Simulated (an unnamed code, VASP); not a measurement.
**Ge (Germanium): VASP beside the unnamed code**

Aim: how closely do two programs agree when they are given the same cell, functional and k mesh? The cell is taken from a series of runs on this material, whose earlier steps may have relaxed, scaled, displaced or heated it; both programs get it as it stands.

Program: the unnamed code. Level of theory: plane waves, with VASP 6.6.1 beside it; r2SCAN, spin-orbit coupling. Results are calculated unless marked as measured.

## Step 1: The structure

It takes space group I4_1/amd (No. 141, tetragonal). Conventional cell: a = 4.070 Å, b = 4.070 Å, c = 5.613 Å, α = 90.00°, β = 90.00°, γ = 90.00°. Ge has 4 Ge at 2.47 Å nearest.

## Step 2: unnamed code: single point, r2SCAN, spin-orbit coupling, pair 1

The unnamed code runs on its PAW fully relativistic soft_1 files.

A single point takes one fixed geometry, so differences don't come from the geometry; what else differs is listed under the comparison.

input.yaml

```yaml
crystal:
  lattice:
    - [0.0, 2.8781903932, 2.8066289406]
    - [2.8781903932, 0.0, 2.8066289406]
    - [2.8781903932, 2.8781903932, 0.0]
  atoms:
    - { symbol: Ge, position: [0.5, 0.5, 0.5] }
    - { symbol: Ge, position: [0.75, 0.75, 0.75] }
kpoints:
  mp_grid: { grid: [8, 8, 8] }
hamiltonian:
  xc: r2scan
  pseudopotentials: { kind: paw_fr, paw: { folder: soft_1 } }
scf:
  occupations: { method: gaussian, width: 0.02 }
output:
  forces: true
  stress: true
  eigenvalues: true
magnetization:
  noncollinear: true
  spin_orbit: true
```

Command:

```bash
> dft run input.yaml --threads 4 --pin off --max-ram 9216MiB --backend cpu --events-out ev --progress --plain --runs-dir out
```

Numbers of over 12 decimals in the logs are rounded to 6 here.

Output:

```text
Engine: dft, x86_64-unknown-linux-gnu
Pseudopotentials: kind: paw_fr
Pseudopotential: Ge, paw, valence charge 14, recommended cutoff 500 eV (meta_gga), soft_1/Ge.paw
Functional definition: r2SCAN
  parameter k0 = 0.174
  parameter k1 = 0.065
  parameter a1 = 4.9479
  exchange = r2scan_x(k0 = k0, k1 = k1, a1 = a1)
  correlation = r2scan_c
non-collinear run that drives no moment, with spin-orbit: no starting moment large enough to seed its density (crystal.atoms[].spin), no starting occupations that ask for one, no magnetisation constraint and no magnetic field, so the semilocal B_xc is pinned to zero
Crystal: 2 atoms, lattice volume = 46.500 Å³
Basis set: ecut = 500 eV, 1219 PW (Γ), exchange–correlation on 120×120×120 points (64 copies of the dense FFT grid, shifted against one another)
Bands: 36, of which v1, the nominal top of the filled ones, is band 28 counted from 1 (27 counted from 0)
Symmetry: 16 space group operations + 16 with time reversal
Magnetic group: BNS 141.552 (UNI 1212), of the structure as read, at distance tolerance 3.6e-5 Å
k-points: 59 of 512
Projection manifold: j_resolved (fully-relativistic pseudo-atomic orbitals)
Non-local potential: Ge, projectors of the file, resolved by j, l = 0: 2, l = 1: 4, l = 2: 6, l = 3: 2
PAW form: soft (Blöchl's): semilocal exchange-correlation on the pseudo side does not see the compensation charge
PAW frozen core: Ge, regenerated for the run's functional (the file was generated under x = pbe(κ = 0.804, μ = 0.219515), c = pbe(β = 0.066725))
PAW one-centre angular grid: Ge, 590 points (default); XC on 261 of its mesh's 2687 points in the sphere
Initial density: superposition of atomic densities (chi_scale 0.1, normalization cell)
Initial wavefunctions: pseudopotential atomic-orbital guess
Functional: x = r2scan, c = r2scan; τ floored in thin density (d = 2e-4 eV/Å³)
iter 1 solved again at ethr=1.65e-3 eV; its pass at ethr=3.10e-3 eV (dr2=4.63e-1 eV) is discarded
SCF iter   1: F=—  HF=-8600.282486 eV  |F-HF|=—  |Δ(HF+E_count)|=         —  Δρ=3.66e-2  dr2=4.68e-1  dr2_τ=1.04e-3  dr2_m=0.00e0 (ungated)  ethr=1.65e-3  |M|=0.00e0 ∫|m|=0.00e0 μB  |m|>n=0.0e0 m-floor=0.0e0 τ_xc=0.0e0  β_m=0.30  ⟨swp⟩=1.2  Hψ=6547  notcnv=0
preconditioner: auto → none  [insulator: Δε(μ)=0.165 eV  Ē_g=24.225 eV  σ=0.020 eV  W_gap=1.00  n_scr=14 (ndim 8)  ℏωp=28.8 eV  f_vac=0.000  D(μ)=0.00/eV (n_scr^D=0)  ε∞_Penn≈2.4]
SCF iter   2: F=—  HF=-8600.301286 eV  |F-HF|=—  |Δ(HF+E_count)|=   1.88e-2  Δρ=2.58e-2  dr2=2.11e-1  dr2_τ=3.20e-4  dr2_m=0.00e0 (ungated)  ethr=1.65e-3  |M|=0.00e0 ∫|m|=0.00e0 μB  |m|>n=0.0e0 m-floor=0.0e0 τ_xc=0.0e0  β_m=0.61  ⟨swp⟩=2.0  Hψ=1296  notcnv=0
SCF iter   3: F=—  HF=-8600.348492 eV  |F-HF|=—  |Δ(HF+E_count)|=   4.72e-2  Δρ=2.74e-3  dr2=1.65e-3  dr2_τ=8.51e-6  dr2_m=0.00e0 (ungated)  ethr=7.53e-4  |M|=0.00e0 ∫|m|=0.00e0 μB  |m|>n=0.0e0 m-floor=0.0e0 τ_xc=0.0e0  β_m=0.57  ⟨swp⟩=2.6  Hψ=1370  notcnv=0
SCF iter   4: F=—  HF=-8600.348046 eV  |F-HF|=—  |Δ(HF+E_count)|=   4.46e-4  Δρ=5.83e-4  dr2=5.79e-5  dr2_τ=2.33e-7  dr2_m=0.00e0 (ungated)  ethr=5.90e-6  |M|=0.00e0 ∫|m|=0.00e0 μB  |m|>n=0.0e0 m-floor=0.0e0 τ_xc=0.0e0  β_m=0.61  ⟨swp⟩=2.1  Hψ=2131  notcnv=0
SCF iter   5: F=—  HF=-8600.348086 eV  |F-HF|=—  |Δ(HF+E_count)|=   3.94e-5  Δρ=1.81e-4  dr2=5.99e-6  dr2_τ=3.10e-8  dr2_m=0.00e0 (ungated)  ethr=2.07e-7  |M|=0.00e0 ∫|m|=0.00e0 μB  |m|>n=0.0e0 m-floor=0.0e0 τ_xc=0.0e0  β_m=0.79  ⟨swp⟩=3.0  Hψ=1889  notcnv=0
SCF iter   6: F=-8600.348088 eV  HF=-8600.348088 eV  |F-HF|=3.91e-9  |Δ(HF+E_count)|=   2.92e-6  Δρ=3.81e-6  dr2=2.92e-9  dr2_τ=3.06e-11  dr2_m=0.00e0 (ungated)  ethr=3.57e-10  |M|=0.00e0 ∫|m|=0.00e0 μB  |m|>n=0.0e0 m-floor=0.0e0 τ_xc=0.0e0  ⟨swp⟩=4.1  Hψ=4827  notcnv=0
SCF 1 converged in 6 iterations: F = -8600.348088 eV  dr2 = 2.92e-9
  greatest PAW one-centre occupation: 0.997 electrons in one spin orbital (limit 2), on the Ge atom at site 1 (counted from 0), in its partial waves of l = 2
SCF converged after 6 iterations
Magnetization: |M| = 0.0000 μB,  M = (+0.0000, +0.0000, +0.0000) μB
Absolute magnetization: 0.0000 μB (∫|m|)
  site 0: m = (+0.0000, +0.0000, +0.0000) μB, |m| = 0.0000 μB  (R = 1.02 Å)
  site 1: m = (+0.0000, +0.0000, +0.0000) μB, |m| = 0.0000 μB  (R = 1.02 Å)
Free energy (F): -8600.348088 eV
Harris-Foulkes:  -8600.348088 eV  (|F-HF|=3.91e-9)
Internal energy: -8600.348044 eV  (E = F + TS)
E sigma→0 (E₀):  -8600.348066 eV
Entropy (-TS):   -0.000044 eV (-0.022 meV/atom)
Fermi energy:    8.179169 eV
--- Per-component energies (eV) ---
  E_band       = -327.302761
  E_kinetic    = 184.350474
  E_local      = -4540.282874  (includes V_loc(G=0)·N_el)
  E_nonlocal   = 436.913341
  E_hartree    = 2163.427215
  E_xc         = -131.456671
  E_vxc        = -136.272928  (∫ρ·V_xc dr)
  E_paw        = -4047.517013  (= ΣΔE_a)
  E_vpaw       = -606.015425  (= ΣTr[D̂ρ^β])
  E_aug_tail   = -0.000010  (compensation charges beyond the density's cutoff)
  E_vtau       = 7.153555  (kinetic-family band-sum trace: ∫τ·v_τ [+ j·A + Jᵃ·Aᵃ] dr)
  E_ewald      = -2663.642671
  E_core_change = -2.139835  (= ΣΔE_core)
  E_smearing   = -0.000044  (= −TS)
  E_closure    = 0.000000  (closes the sum)
  Σ components = -8600.348088   (vs F -8600.348088, Δ=0.00e0)
--- Forces (eV/Å), atoms counted from 1 ---
  atom   1  Ge    -0.00000000     0.00000000     0.00000000
  atom   2  Ge    -0.00000000     0.00000000     0.00000000
  max |Σ_I F_I| component: 5.55e-17 eV/Å
--- Stress (GPa, compression-positive) ---
       -1.923862       0.000000       0.000000
        0.000000      -1.923862       0.000000
        0.000000       0.000000       0.014975
  P = ⅓ Tr σ = -1.2776 GPa (-12.776 kbar)
--- Band table (eV; the first three rows and the last of 59) ---
  k-point 0: bands = [... 24 lower, 8.0249, 8.0249, 8.1787, 8.1787, 8.1796, 8.1796, 10.5542, 10.5542, ... 4 higher]
  k-point 1: bands = [... 24 lower, 7.5396, 7.5396, 7.7749, 7.7749, 9.1926, 9.1926, 11.0825, 11.0825, ... 4 higher]
  k-point 2: bands = [... 24 lower, 6.9684, 6.9684, 7.2242, 7.2242, 8.8500, 8.8500, 11.7647, 11.7647, ... 4 higher]
  k-point 58: bands = [... 24 lower, 4.7521, 4.7521, 4.7521, 4.7521, 8.8749, 8.8749, 8.8749, 8.8749, ... 4 higher]
```

It took 32 s on 4 threads of Intel Xeon at 2.50GHz (Skylake/Cascade Lake), shared host; peak memory 0.71 GiB.

The run ends at a pressure of -1.28 GPa.

## Step 3: VASP: single point, r2SCAN, spin-orbit coupling, pair 1

The same cell, functional, mesh and smearing now go to VASP, with its own data sets.

Lines of VASP's logs that name or quote its potential files are left out.

INCAR

```
SYSTEM = Ge
PREC = Accurate
ENCUT = 550
EDIFF = 1E-06
NELM = 200
ISMEAR = 0
SIGMA = 0.02
LREAL = .FALSE.
ALGO = Normal
METAGGA = R2SCAN
LASPH = .TRUE.
LNONCOLLINEAR = .TRUE.
MAGMOM = 0 0 0 0 0 0
NBANDS = 40
GGA_COMPAT = .FALSE.
LSORBIT = .TRUE.
LORBIT = 11
LWAVE = .FALSE.
LCHARG = .FALSE.
ISIF = 2
LMIXTAU = .TRUE.
KPAR = 2
```

POSCAR

```
Ge
1.0
    0.0000000000      2.8781903932      2.8066289406
    2.8781903932      0.0000000000      2.8066289406
    2.8781903932      2.8781903932      0.0000000000
Ge
2
Direct
    0.5000000000      0.5000000000      0.5000000000
    0.7500000000      0.7500000000      0.7500000000
```

KPOINTS

```
Automatic mesh
0
Gamma
8 8 8
0 0 0
```

PAW data sets: Ge_d (PBE family, release 64).

Command:

```bash
> mpirun -np 2 vasp_ncl
```

Output:

```text
[banner, memory and clock lines left out]
running    2 mpi-ranks, on    1 nodes
 distrk:  each k-point on    1 cores,    2 groups
 distr:  one band on    1 cores,    1 groups

 POSCAR found type information on POSCAR Ge
 POSCAR found :  1 types and       2 ions
|                                                                             |
|               ----> ADVICE to this user running VASP <----                  |
|                                                                             |
|     You enforced a specific xc type in the INCAR file but a different       |
|     [... a line on the potential file left out ...]
|     I HOPE YOU KNOW WHAT YOU ARE DOING!                                     |
|                                                                             |

 LDA part: xc-table for (None), standard interpolation
 POSCAR, INCAR and KPOINTS ok, starting setup
 FFT: planning ... GRIDC
 FFT: planning ... GRID_SOFT
 FFT: planning ... GRID
 WAVECAR not read
 entering main loop
       N       E                     dE             d eps       ncg     rms          rms(c)
DAV:   1     0.263161138957E+03    0.26316E+03   -0.14225E+04  5920   0.407E+03
DAV:   2     0.220171603507E+02   -0.24114E+03   -0.23044E+03  4720   0.935E+02
DAV:   3    -0.272060639466E+02   -0.49223E+02   -0.48529E+02  5232   0.213E+02
DAV:   4    -0.303725658611E+02   -0.31665E+01   -0.31595E+01  5560   0.621E+01
DAV:   5    -0.304436806628E+02   -0.71115E-01   -0.71110E-01  5144   0.106E+01    0.327E+00
DAV:   6    -0.277510138102E+02    0.26927E+01   -0.36986E-01  5408   0.108E+01    0.190E+00
DAV:   7    -0.275651771687E+02    0.18584E+00   -0.28953E-01  6168   0.848E+00    0.405E-01
DAV:   8    -0.277540167531E+02   -0.18884E+00   -0.12030E-01  5072   0.490E+00    0.125E-01
DAV:   9    -0.277433268663E+02    0.10690E-01   -0.61199E-03  5272   0.928E-01    0.104E-01
DAV:  10    -0.277446379498E+02   -0.13111E-02   -0.53812E-04  5784   0.365E-01    0.771E-02
DAV:  11    -0.277454790550E+02   -0.84111E-03   -0.29835E-03  6312   0.914E-01    0.233E-02
DAV:  12    -0.277462168727E+02   -0.73782E-03   -0.34462E-04  4888   0.240E-01    0.155E-02
DAV:  13    -0.277462507728E+02   -0.33900E-04   -0.16064E-05  5432   0.507E-02    0.121E-02
DAV:  14    -0.277462744019E+02   -0.23629E-04   -0.24245E-05  5976   0.824E-02    0.374E-03
DAV:  15    -0.277462704003E+02    0.40016E-05   -0.15688E-05  4872   0.351E-02    0.136E-03
DAV:  16    -0.277462794856E+02   -0.90853E-05   -0.18672E-06  4016   0.112E-02    0.104E-03
DAV:  17    -0.277462807030E+02   -0.12174E-05   -0.13383E-07  3400   0.508E-03    0.347E-04
DAV:  18    -0.277462822472E+02   -0.15442E-05   -0.37377E-07  3472   0.628E-03    0.289E-04
DAV:  19    -0.277462822640E+02   -0.16832E-07   -0.38315E-08  2656   0.312E-03
   1 F= -.27746282E+02 E0= -.27746274E+02  d E =-.173643E-04  mag=     0.0000     0.0000     0.0000
```

OUTCAR, selected parts (step 3):

```text
ion  position               nearest neighbor table
   1  0.500  0.500  0.500-   2 2.47   2 2.47   2 2.47   2 2.47
   2  0.750  0.750  0.750-   1 2.47   1 2.47   1 2.47   1 2.47

  LATTYP: Found a body centered tetragonal cell.
 ALAT       =     4.0703758892
 C/A-ratio  =     1.3790514768

 Subroutine GETGRP returns: Found 16 space group operations
 (whereof  8 operations were pure point group operations)

The static configuration has the point symmetry D_2d.
 The point group associated with its full space group is D_4h.

 Found     59 irreducible k-points:

   k-points           NKPTS =     59   k-points in BZ     NKDIM =     59   number of bands    NBANDS=     40

   dimension x,y,z NGX =    32 NGY =   32 NGZ =   32
   dimension x,y,z NGXF=    64 NGYF=   64 NGZF=   64

   ENCUT  =  550.0 eV  40.42 Ry    6.36 a.u.   7.69  7.69  7.78*2*pi/ulx,y,z

   NELECT =      28.0000    total number of electrons

 k-points in reciprocal lattice and weights: Automatic mesh
   0.00000000  0.00000000  0.00000000       0.002
   0.12500000  0.00000000  0.00000000       0.016
   0.25000000  0.00000000  0.00000000       0.016
   0.37500000  0.00000000  0.00000000       0.016
   0.50000000  0.00000000  0.00000000       0.008
   0.12500000  0.12500000  0.00000000       0.004
   0.25000000  0.12500000  0.00000000       0.016
   0.37500000  0.12500000  0.00000000       0.016
   0.50000000  0.12500000  0.00000000       0.016
[...]
-0.37500000  0.12500000  0.50000000       0.008
  -0.25000000  0.25000000  0.50000000       0.004

 average (electrostatic) potential at core
       1 -79.6768       2 -79.6768

 E-fermi :   4.7083

 k-point     1 :       0.0000    0.0000    0.0000
  band No.  band energies     occupation
    ...
     24       4.3310      1.00000
     25       4.5733      1.00000
     26       4.5733      1.00000
     27       4.6890      0.91386
     28       4.6890      0.91386
     29       4.7276      0.08614
     30       4.7276      0.08614
     31       7.0877      0.00000
     32       7.0877      0.00000
     33       7.2964      0.00000
    ...

 k-point     2 :       0.1250    0.0000    0.0000
  band No.  band energies     occupation
    ...
     24       2.1637      1.00000
     25       4.0864      1.00000
     26       4.0864      1.00000
     27       4.3217      1.00000
     28       4.3217      1.00000
     29       5.7149      0.00000
     30       5.7149      0.00000
     31       7.6170      0.00000
     32       7.6170      0.00000
     33       7.7822      0.00000
    ...

 k-point     3 :       0.2500    0.0000    0.0000
  band No.  band energies     occupation
    ...
     24      -0.2568      1.00000
     25       3.5143      1.00000
     26       3.5143      1.00000
     27       3.7698      1.00000
     28       3.7698      1.00000
     29       5.3740      0.00000
     30       5.3740      0.00000
     31       8.3003      0.00000
     32       8.3003      0.00000
     33       8.4342      0.00000
    ...

  Total       -0.4937456     -0.4937456      0.0592958      0.0000000      0.0000000      0.0000000
  in kB      -17.0121717    -17.0121717      2.0430579      0.0000000      0.0000000      0.0000000
  external PRESSURE =     -10.6604285 kB  Pullay stress =       0.0000000 kB

  energy-cutoff  :      550.00
  volume of cell :       46.50
      direct lattice vectors                 reciprocal lattice vectors
     0.000000000  2.878190393  2.806628941    -0.173720266  0.173720266  0.178149663
     2.878190393  0.000000000  2.806628941     0.173720266 -0.173720266  0.178149663
     2.878190393  2.878190393  0.000000000     0.173720266  0.173720266 -0.178149663

 POSITION                                       TOTAL-FORCE (eV/Angst)
 -----------------------------------------------------------------------------------
      2.87819      2.87819      2.80663        -0.000000     -0.000000      0.000000
      4.31729      4.31729      4.20994         0.000000      0.000000     -0.000000
 -----------------------------------------------------------------------------------
    total drift:                               -0.000000     -0.000000     -0.000000

  FREE ENERGIE OF THE ION-ELECTRON SYSTEM (eV)
  ---------------------------------------------------
  free  energy   TOTEN  =       -27.7462822640 eV

  energy  without entropy=      -27.7462648997  energy(sigma->0) =      -27.74627358

 Spin-Orbit-Coupling matrix elements
 Ion:    1  E_soc:     -0.0174183
 Ion:    2  E_soc:     -0.0174183

 total charge
# of ion       s       p       d       tot
------------------------------------------
    1        1.105   1.265  10.018  12.389
    2        1.105   1.265  10.018  12.389
--------------------------------------------------
tot          2.211   2.530  20.037  24.777

 magnetization (x)
# of ion       s       p       d       tot
------------------------------------------
    1       -0.000   0.000   0.000   0.000
    2        0.000   0.000   0.000   0.000
--------------------------------------------------
tot          0.000   0.000   0.000   0.000

 magnetization (y)
# of ion       s       p       d       tot
------------------------------------------
    1        0.000  -0.000   0.000  -0.000
    2       -0.000  -0.000   0.000  -0.000
--------------------------------------------------
tot          0.000  -0.000   0.000  -0.000

 magnetization (z)
# of ion       s       p       d       tot
------------------------------------------
    1        0.000   0.000   0.000   0.000
    2       -0.000   0.000   0.000   0.000
--------------------------------------------------
tot          0.000   0.000   0.000   0.000

[... 3 further parts left out ...]
```

The gap is under twice the smearing width, so the edge states are partly filled and the run can't tell a small gap from a semimetal.

## Step 4: Side by side

Known differences besides the potentials themselves: spin-orbit coupling enters by fully relativistic files in the unnamed code and inside the spheres in VASP; VASP keeps PBE cores, the unnamed code makes them for the functional; the cutoff is 500 eV in the unnamed code and 550 eV in VASP. Total energies have different zeros and are not compared.

Compared:

| quantity | unnamed code | VASP | difference |
| --- | --- | --- | --- |
| pressure (GPa) | -1.28 | -1.07 | -0.21 |

Our record labels this cell a metal in the unnamed code alone; each run is judged by its own test, so with a small gap or wide smearing the label says little about the levels.

(Continued in part 2 of 2.)

[Lines on the potential files, build, host, timing and source positions are cut from VASP's logs without a mark.]

[Logs are printed without paths, hosts, clocks, repeated set-up lines and the standing remarks that a program may print on its own settings, such as how far it seeks lower states.]

[Hosts, paths, dates, database ids (printed as entryN), source tags and the programs' standing remarks are cut or masked in the printed files.]

[VASP runs that did not converge can be left out without a line of their own.]
